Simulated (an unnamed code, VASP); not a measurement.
## Ti31O64 (V_Ti hop (3.8 A)): VASP beside the unnamed code

One calculation is typed for both programs; each brings its own data sets. How far apart do they land? The cell is taken from a series of runs on this material, whose earlier steps may have relaxed, scaled, displaced or heated it; both programs get it as it stands.

Method: plane waves, with VASP 6.6.1 beside it; PBEsol, in the unnamed code.

## 1. The starting structure

The cell holds 95 atoms: 31 Ti and 64 O. Its edges and angles: a = 10.660 Å, b = 10.660 Å, c = 9.558 Å, α = 90.0°, β = 90.0°, γ = 90.0°. It derives from TiO2 (TiO2 (I4_1/amd)). Nearest the centre at fractional (0.625, 0.625, 0.500): O80 at 0.46 Å, Ti26 at 1.83 Å, Ti28 at 2.26 Å, O89 at 2.71 Å, O58 at 2.71 Å, O85 at 2.73 Å, O90 at 2.74 Å, O73 at 2.74 Å.

## 2. VASP: single point, PBEsol

With cell and atoms fixed, the geometry can't cause a difference; cores, projectors, grids and the points listed under the comparison can.

Lines of VASP's logs that name or quote its potential files are left out.

INCAR reads:

```
SYSTEM = Ti31O64
PREC = Accurate
ENCUT = 520
EDIFF = 1E-06
NELM = 120
ISMEAR = -1
SIGMA = 0.01
LREAL = Auto
ALGO = Normal
GGA = PS
NBANDS = 448
LASPH = .TRUE.
LORBIT = 11
LWAVE = .FALSE.
LCHARG = .FALSE.
ISIF = 2
ISYM = 0
GGA_COMPAT = .FALSE.
KPAR = 4
```

POSCAR reads:

```
Ti31O64
1.0
    7.5375864195      7.5375864195      0.0000000000
   -7.5375864195      7.5375864195      0.0000000000
    0.0000000000      0.0000000000      9.5583074700
Ti O
31 64
Direct
    0.9997075900      0.9996524700      0.0001287000
    0.9956101600      0.2537911500      0.4952541300
[... 5 atom lines left out ...]
    0.3768709800      0.3753457000      0.2509068600
[... 1 atom line left out ...]
    0.9960444100      0.7462337800      0.5032136900
    0.2494824300      0.4994873000      0.4991845400
[... 3 atom lines left out ...]
    0.3765940400      0.6264571700      0.7493746400
    0.3758576900      0.8756950000      0.2518543900
[... 1 atom line left out ...]
    0.5033979800      0.2535632700      0.5038439000
    0.7493111800      0.9997652100      0.4992108100
[... 2 atom lines left out ...]
    0.6291059000      0.3790715100      0.7361285400
[... 1 atom line left out ...]
    0.8707610100      0.3803161600      0.2633275300
[... 1 atom line left out ...]
    0.5036011400      0.7457719700      0.4953389100
[... 1 atom line left out ...]
    0.6301667600      0.6208925800      0.2636141600
    0.6257705000      0.8753833700      0.7497981000
    0.8716712800      0.6216494200      0.7366775100
    0.8760058200      0.8749531400      0.2509988300
[... 3 atom lines left out ...]
    0.3731808000      0.3738444200      0.4579777800
[... 15 atom lines left out ...]
    0.3734481800      0.8747345500      0.4574665500
[... 1 atom line left out ...]
    0.0027545300      0.7523333300      0.7134918400
    0.2501578300      0.5002644900      0.7093281300
    0.2489494000      0.7507955900      0.2076103900
[... 2 atom lines left out ...]
    0.3739581700      0.6254427500      0.5428535800
[... 1 atom line left out ...]
    0.0015725000      0.5023759200      0.7902154300
    0.9990304900      0.7490574400      0.2912956500
    0.2513651600      0.5010492700      0.2919716600
    0.2525690200      0.7517277600      0.7917598200
[... 3 atom lines left out ...]
    0.8768099900      0.3702118100      0.4525969900
[... 1 atom line left out ...]
    0.4980172200      0.2477037600      0.7141963100
    0.7505509900      0.9999160700      0.7093026300
[... 2 atom lines left out ...]
    0.6210703000      0.3714658400      0.5474080900
[... 2 atom lines left out ...]
    0.5003280400      0.9994690600      0.7918276800
    0.5028854100      0.2528895800      0.2917202500
    0.7510806700      0.0015609000      0.2919576400
    0.7493103100      0.2499792300      0.7900666300
    0.6200743300      0.6268550800      0.4526789900
[... 2 atom lines left out ...]
    0.8746073200      0.8753799400      0.4576091500
    0.4985437300      0.5024370100      0.2081986100
    0.5024976200      0.7481549400      0.7099771400
    0.7507416800      0.5001166200      0.7548618900
    0.7484784000      0.7523218900      0.2084371100
    0.6233557000      0.6267741800      0.0331417500
    0.6247860800      0.8758592800      0.5427723200
    0.8783654100      0.6289691300      0.5475588100
[... 1 atom line left out ...]
    0.5000890600      0.4993798200      0.7900870500
    0.4991924200      0.7544162100      0.2881538000
    0.7511916800      0.5011946100      0.2470858900
    0.7523219800      0.7514829700      0.7902386300
```

KPOINTS reads:

```
Points of the shifted mesh
8
Reciprocal
 0.2500000000  0.2500000000  0.2500000000 1
 0.2500000000  0.2500000000  0.7500000000 1
 0.2500000000  0.7500000000  0.2500000000 1
 0.2500000000  0.7500000000  0.7500000000 1
 0.7500000000  0.2500000000  0.2500000000 1
 0.7500000000  0.2500000000  0.7500000000 1
 0.7500000000  0.7500000000  0.2500000000 1
 0.7500000000  0.7500000000  0.7500000000 1
```

The projector-augmented-wave data sets are Ti_sv and O (PBE family, release 64).

On the command line:

```sh
mpirun -np 8 vasp_std
```

Log:

```text
[banner, memory and clock lines left out]
running    8 mpi-ranks, on    1 nodes
[...]
|                                                                             |
|           W    W    AA    RRRRR   N    N  II  N    N   GGGG   !!!           |
|           W    W   A  A   R    R  NN   N  II  NN   N  G    G  !!!           |
|           W    W  A    A  R    R  N N  N  II  N N  N  G       !!!           |
|           W WW W  AAAAAA  RRRRR   N  N N  II  N  N N  G  GGG   !            |
|           WW  WW  A    A  R   R   N   NN  II  N   NN  G    G                |
|           W    W  A    A  R    R  N    N  II  N    N   GGGG   !!!           |
|                                                                             |
|     For optimal performance we recommend to set                             |
|       NCORE = 2 up to number-of-cores-per-socket                            |
|     NCORE specifies how many cores store one orbital (NPAR=cpu/NCORE).      |
|     This setting can greatly improve the performance of VASP for DFT.       |
[...]
|                                                                             |
|     You enforced a specific xc type in the INCAR file but a different       |
|     [... a line on the potential file left out ...]
|     I HOPE YOU KNOW WHAT YOU ARE DOING!                                     |
|                                                                             |

 LDA part: xc-table for (Slater+PW92), standard interpolation
 POSCAR, INCAR and KPOINTS ok, starting setup
[...]
entering main loop
       N       E                     dE             d eps       ncg     rms          rms(c)
DAV:   1     0.130056261181E+05    0.13006E+05   -0.36436E+05  7168   0.198E+03
DAV:   2     0.201873246575E+04   -0.10987E+05   -0.10520E+05  7168   0.633E+02
DAV:   3    -0.803644050410E+03   -0.28224E+04   -0.27302E+04  8560   0.278E+02
DAV:   4    -0.109198736546E+04   -0.28834E+03   -0.28549E+03  9832   0.961E+01
[...]
DAV:  23    -0.875313746854E+03    0.55835E-05   -0.51581E-05 10256   0.166E-02    0.115E-02
DAV:  24    -0.875313747246E+03   -0.39171E-06   -0.14170E-05  9088   0.926E-03    0.677E-03
DAV:  25    -0.875313747860E+03   -0.61424E-06   -0.31587E-06  5568   0.441E-03
   1 F= -.87531375E+03 E0= -.87530778E+03  d E =-.119259E-01
```

OUTCAR, selected parts (step 2):

```text
  FREE ENERGIE OF THE ION-ELECTRON SYSTEM (eV)
  ---------------------------------------------------
  free  energy   TOTEN  =      -875.3137478599 eV

  energy  without entropy=     -875.3018220021  energy(sigma->0) =     -875.30778493
```

This run has no spin polarisation, so a moment on Ti, if there is one, isn't seen.

## 3. The unnamed code: single point, PBEsol

The unnamed code runs on its default PAW (the set named soft_2) files.

The same cell, functional, mesh and smearing now go to the unnamed code.

input.yaml reads:

```yaml
crystal:
  lattice:
    - [7.53758642, 7.53758642, 0.0]
    - [-7.53758642, 7.53758642, 0.0]
    - [0.0, 0.0, 9.55830747]
  atoms:
    - { symbol: Ti, position: [-0.00029241, -0.00034753, 0.0001287] }
    - { symbol: Ti, position: [-0.00438984, 0.25379115, 0.49525413] }
[... 5 atom lines left out ...]
    - { symbol: Ti, position: [0.37687098, 0.3753457, 0.25090686] }
[... 1 atom line left out ...]
    - { symbol: O, position: [0.12504497, 0.37528435, 0.95827545] }
    - { symbol: O, position: [0.37394784, 0.12396671, 0.95936174] }
[... 3 atom lines left out ...]
    - { symbol: O, position: [0.25026235, -4.64e-05, 0.70918926] }
    - { symbol: O, position: [0.25207009, 0.249701, 0.20733771] }
[... 1 atom line left out ...]
    - { symbol: O, position: [0.12554491, 0.37509299, 0.54283411] }
    - { symbol: O, position: [0.37438865, 0.12479165, 0.54369069] }
[... 2 atom lines left out ...]
    - { symbol: O, position: [0.00439044, 0.24924843, 0.28808545] }
[... 1 atom line left out ...]
    - { symbol: O, position: [0.24951828, 0.25025344, 0.79176676] }
[... 1 atom line left out ...]
    - { symbol: Ti, position: [-0.00395559, 0.74623378, 0.50321369] }
[... 1 atom line left out ...]
    - { symbol: Ti, position: [0.24949034, 0.74986066, 0.00015831] }
    - { symbol: Ti, position: [0.12506679, 0.62581006, 0.25098728] }
    - { symbol: Ti, position: [0.12566523, 0.87547361, 0.74840934] }
    - { symbol: Ti, position: [0.37659404, 0.62645717, 0.74937464] }
[... 3 atom lines left out ...]
    - { symbol: O, position: [0.37390021, 0.62374525, 0.9582514] }
[... 15 atom lines left out ...]
    - { symbol: Ti, position: [0.74931118, -0.00023479, 0.49921081] }
[... 1 atom line left out ...]
    - { symbol: Ti, position: [0.62554063, 0.12675659, 0.25089361] }
    - { symbol: Ti, position: [0.6291059, 0.37907151, 0.73612854] }
    - { symbol: Ti, position: [0.87655663, 0.12650132, 0.74944885] }
[... 2 atom lines left out ...]
    - { symbol: O, position: [0.62297295, 0.37306916, 0.96664396] }
[... 1 atom line left out ...]
    - { symbol: O, position: [0.87680999, 0.37021181, 0.45259699] }
    - { symbol: O, position: [0.49995074, 0.00180255, 0.20741968] }
    - { symbol: O, position: [0.49801722, 0.24770376, 0.71419631] }
    - { symbol: O, position: [0.75055099, -8.393e-05, 0.70930263] }
[... 3 atom lines left out ...]
    - { symbol: O, position: [0.87514572, 0.12431765, 0.54288128] }
[... 1 atom line left out ...]
    - { symbol: O, position: [0.50032804, -0.00053094, 0.79182768] }
    - { symbol: O, position: [0.50288541, 0.25288958, 0.29172025] }
[... 2 atom lines left out ...]
    - { symbol: Ti, position: [0.50180441, 0.49950788, 0.00080202] }
[... 2 atom lines left out ...]
    - { symbol: Ti, position: [0.63016676, 0.62089258, 0.26361416] }
    - { symbol: Ti, position: [0.6257705, 0.87538337, 0.7497981] }
    - { symbol: Ti, position: [0.87167128, 0.62164942, 0.73667751] }
    - { symbol: Ti, position: [0.87600582, 0.87495314, 0.25099883] }
    - { symbol: O, position: [0.62007433, 0.62685508, 0.45267899] }
[... 2 atom lines left out ...]
    - { symbol: O, position: [0.87460732, 0.87537994, 0.45760915] }
    - { symbol: O, position: [0.49854373, 0.50243701, 0.20819861] }
    - { symbol: O, position: [0.50249762, 0.74815494, 0.70997714] }
    - { symbol: O, position: [0.75074168, 0.50011662, 0.75486189] }
    - { symbol: O, position: [0.7484784, 0.75232189, 0.20843711] }
    - { symbol: O, position: [0.6233557, 0.62677418, 0.03314175] }
    - { symbol: O, position: [0.62478608, 0.87585928, 0.54277232] }
    - { symbol: O, position: [0.87836541, 0.62896913, 0.54755881] }
[... 1 atom line left out ...]
    - { symbol: O, position: [0.50008906, 0.49937982, 0.79008705] }
    - { symbol: O, position: [0.49919242, 0.75441621, 0.2881538] }
    - { symbol: O, position: [0.75119168, 0.50119461, 0.24708589] }
    - { symbol: O, position: [0.75232198, 0.75148297, 0.79023863] }
basis:
  ecutwfc: 420
  xc_grid: 2
hamiltonian:
  xc: pbesol
kpoints:
  mp_grid: { grid: [2, 2, 2], shift: [0.5, 0.5, 0.5] }
scf:
  occupations: { method: fermi_dirac, width: 0.01 }
  max_iter: 120
output:
  forces: true
  eigenvalues: true
checkpoint:
  write: "../q0.end.mesh.run"
  compress: false
  write_wavefunctions: false
  write_every: 100000
```

On the command line:

```sh
dft run input.yaml --threads 32 --pin off --max-ram 84787MiB --backend cuda --events-out ev --progress --plain --runs-dir out --max-vram 78GiB
```

Log:

```text
Engine: dft, aarch64-unknown-linux-gnu
[...]
Pseudopotential: Ti, paw, valence charge 12, recommended cutoff 420 eV (normal), Ti.paw
Pseudopotential: O, paw, valence charge 6, recommended cutoff 420 eV (normal), O.paw
Functional definition: PBEsol
[...]
Crystal: 95 atoms, lattice volume = 1086.114 Å³
Basis set: ecut = 420 eV, 21163 PW (Γ), exchange–correlation on 144×144×128 points (8 copies of the dense FFT grid, shifted against one another)
Bands: 473, of which v1, the nominal top of the filled ones, is band 378 counted from 1 (377 counted from 0)
[...]
Space group: P1 (ITA 1), of the structure as read, at distance tolerance 1.0e-4 Å
[...]
SCF iter   2: F=—  HF=-112708.146050 eV  |F-HF|=—  |Δ(HF+E_count)|=   4.17e-1  Δρ=3.48e-2  dr2=1.56e1  ethr=1.77e-3  ⟨swp⟩=2.0  Hψ=3226  notcnv=0  defer=346
preconditioner: auto → LDOS  [insulator: Δε(μ)=0.045 eV  Ē_g=9.799 eV  σ=0.010 eV  W_gap=0.79  n_scr=306 (ndim 8)  ℏωp=25.4 eV  f_vac=0.101  D(μ)=17.43/eV (n_scr^D=84)  ε∞_Penn≈7.7  β→1.0]
[...]
automatic band count: iteration 3 solves 438 bands in place of 473: the levels show a gap, and the empty bands left out lie too high to hold charge; the band table lists the bands solved (type scf.n_e [...]
[...]
automatic band count: iteration 4 solves 473 bands in place of 438: the levels no longer show a gap clear of their residuals, so the SCF keeps every band
[...]
SCF iter   8: F=—  HF=-112705.893517 eV  |F-HF|=—  |Δ(HF+E_count)|=   5.44e-3  Δρ=1.89e-3  dr2=6.77e-2  ethr=1.65e-5  ⟨swp⟩=2.5  Hψ=1706  notcnv=0  defer=344
SCF iter   9: F=—  HF=-112705.886756 eV  |F-HF|=—  |Δ(HF+E_count)|=   6.76e-3  Δρ=1.67e-3  dr2=4.40e-2  ethr=8.95e-6  ⟨swp⟩=2.2  Hψ=2273  notcnv=0  defer=344
[...]
SCF 1 converged in 27 iterations: F = -112705.890592 eV  dr2 = 5.79e-8
[...]
SCF converged after 27 iterations
[...]
```

Run time: 3.3 s. Hardware: 1 × NVIDIA GB200 (shared by up to 2 runs) with 32 threads of Arm Neoverse V2, shared host; peak memory 1.4 GiB.

In the SCF lines HF is the Harris–Foulkes energy and dr2 the Hartree energy of the density residual, in eV; the loop may stop once dr2 is under the threshold and the program's other checks hold. Hψ counts applications of the Hamiltonian.

## 4. Comparison

Known differences besides the potentials themselves: the cutoff is 420 eV in the unnamed code and 520 eV in VASP (PREC = Accurate, projectors in real space); the unnamed code makes its cores anew for this functional, VASP keeps those of its PBE data sets. Total energies have different zeros and are not compared.

Both answers:

```tsv
quantity	unnamed code	VASP	difference
gap on the k mesh (eV)	0.027	0.027	0.000
```

Forces on 7 of the 95 atoms, those with the largest forces and the largest differences (eV/Å; atoms numbered as in POSCAR):

```tsv
atom	unnamed code x, y, z	VASP x, y, z
Ti2	0.030, 0.025, 0.118	0.101, 0.019, 0.138
Ti11	-0.005, 0.052, 0.134	-0.006, 0.058, 0.146
Ti19	0.022, 0.056, 0.131	0.029, 0.062, 0.143
Ti26	-0.032, 0.026, 0.110	-0.106, 0.024, 0.128
O67	-0.038, 0.037, -0.068	-0.131, 0.035, 0.009
O80	0.033, 0.037, -0.052	0.125, 0.033, 0.027
O90	0.005, -0.001, -0.007	0.005, -0.097, -0.084
```

The forces differ by 22 meV/Å r.m.s., which is 53.4 % of the r.m.s. force of 0.041 eV/Å (both taken over all components). A gap on the mesh is an upper bound, since the band edges may lie between its points.

## 5. What came out

```json
{
  "r.m.s. force difference (single point, PBEsol)": "22 meV/Å"
}
```

The r.m.s. force difference is 22 meV/Å (single point, PBEsol), beyond the 12 meV/Å picked in this series as the mark of a large difference. What causes the difference of the single point, PBEsol pair stays open here. How closely two codes agree says nothing of how well the functional describes the real material.

[Lines on the potential files, build, host, timing and source positions are cut from VASP's logs without a mark.]

[Logs are printed without paths, hosts, clocks, repeated set-up lines and the standing remarks that a program may print on its own settings, such as how far it seeks lower states.]

[Hosts, paths, dates, database ids (printed as entryN), source tags and the programs' standing remarks are cut or masked in the printed files.]

[VASP runs that did not converge can be left out without a line of their own.]
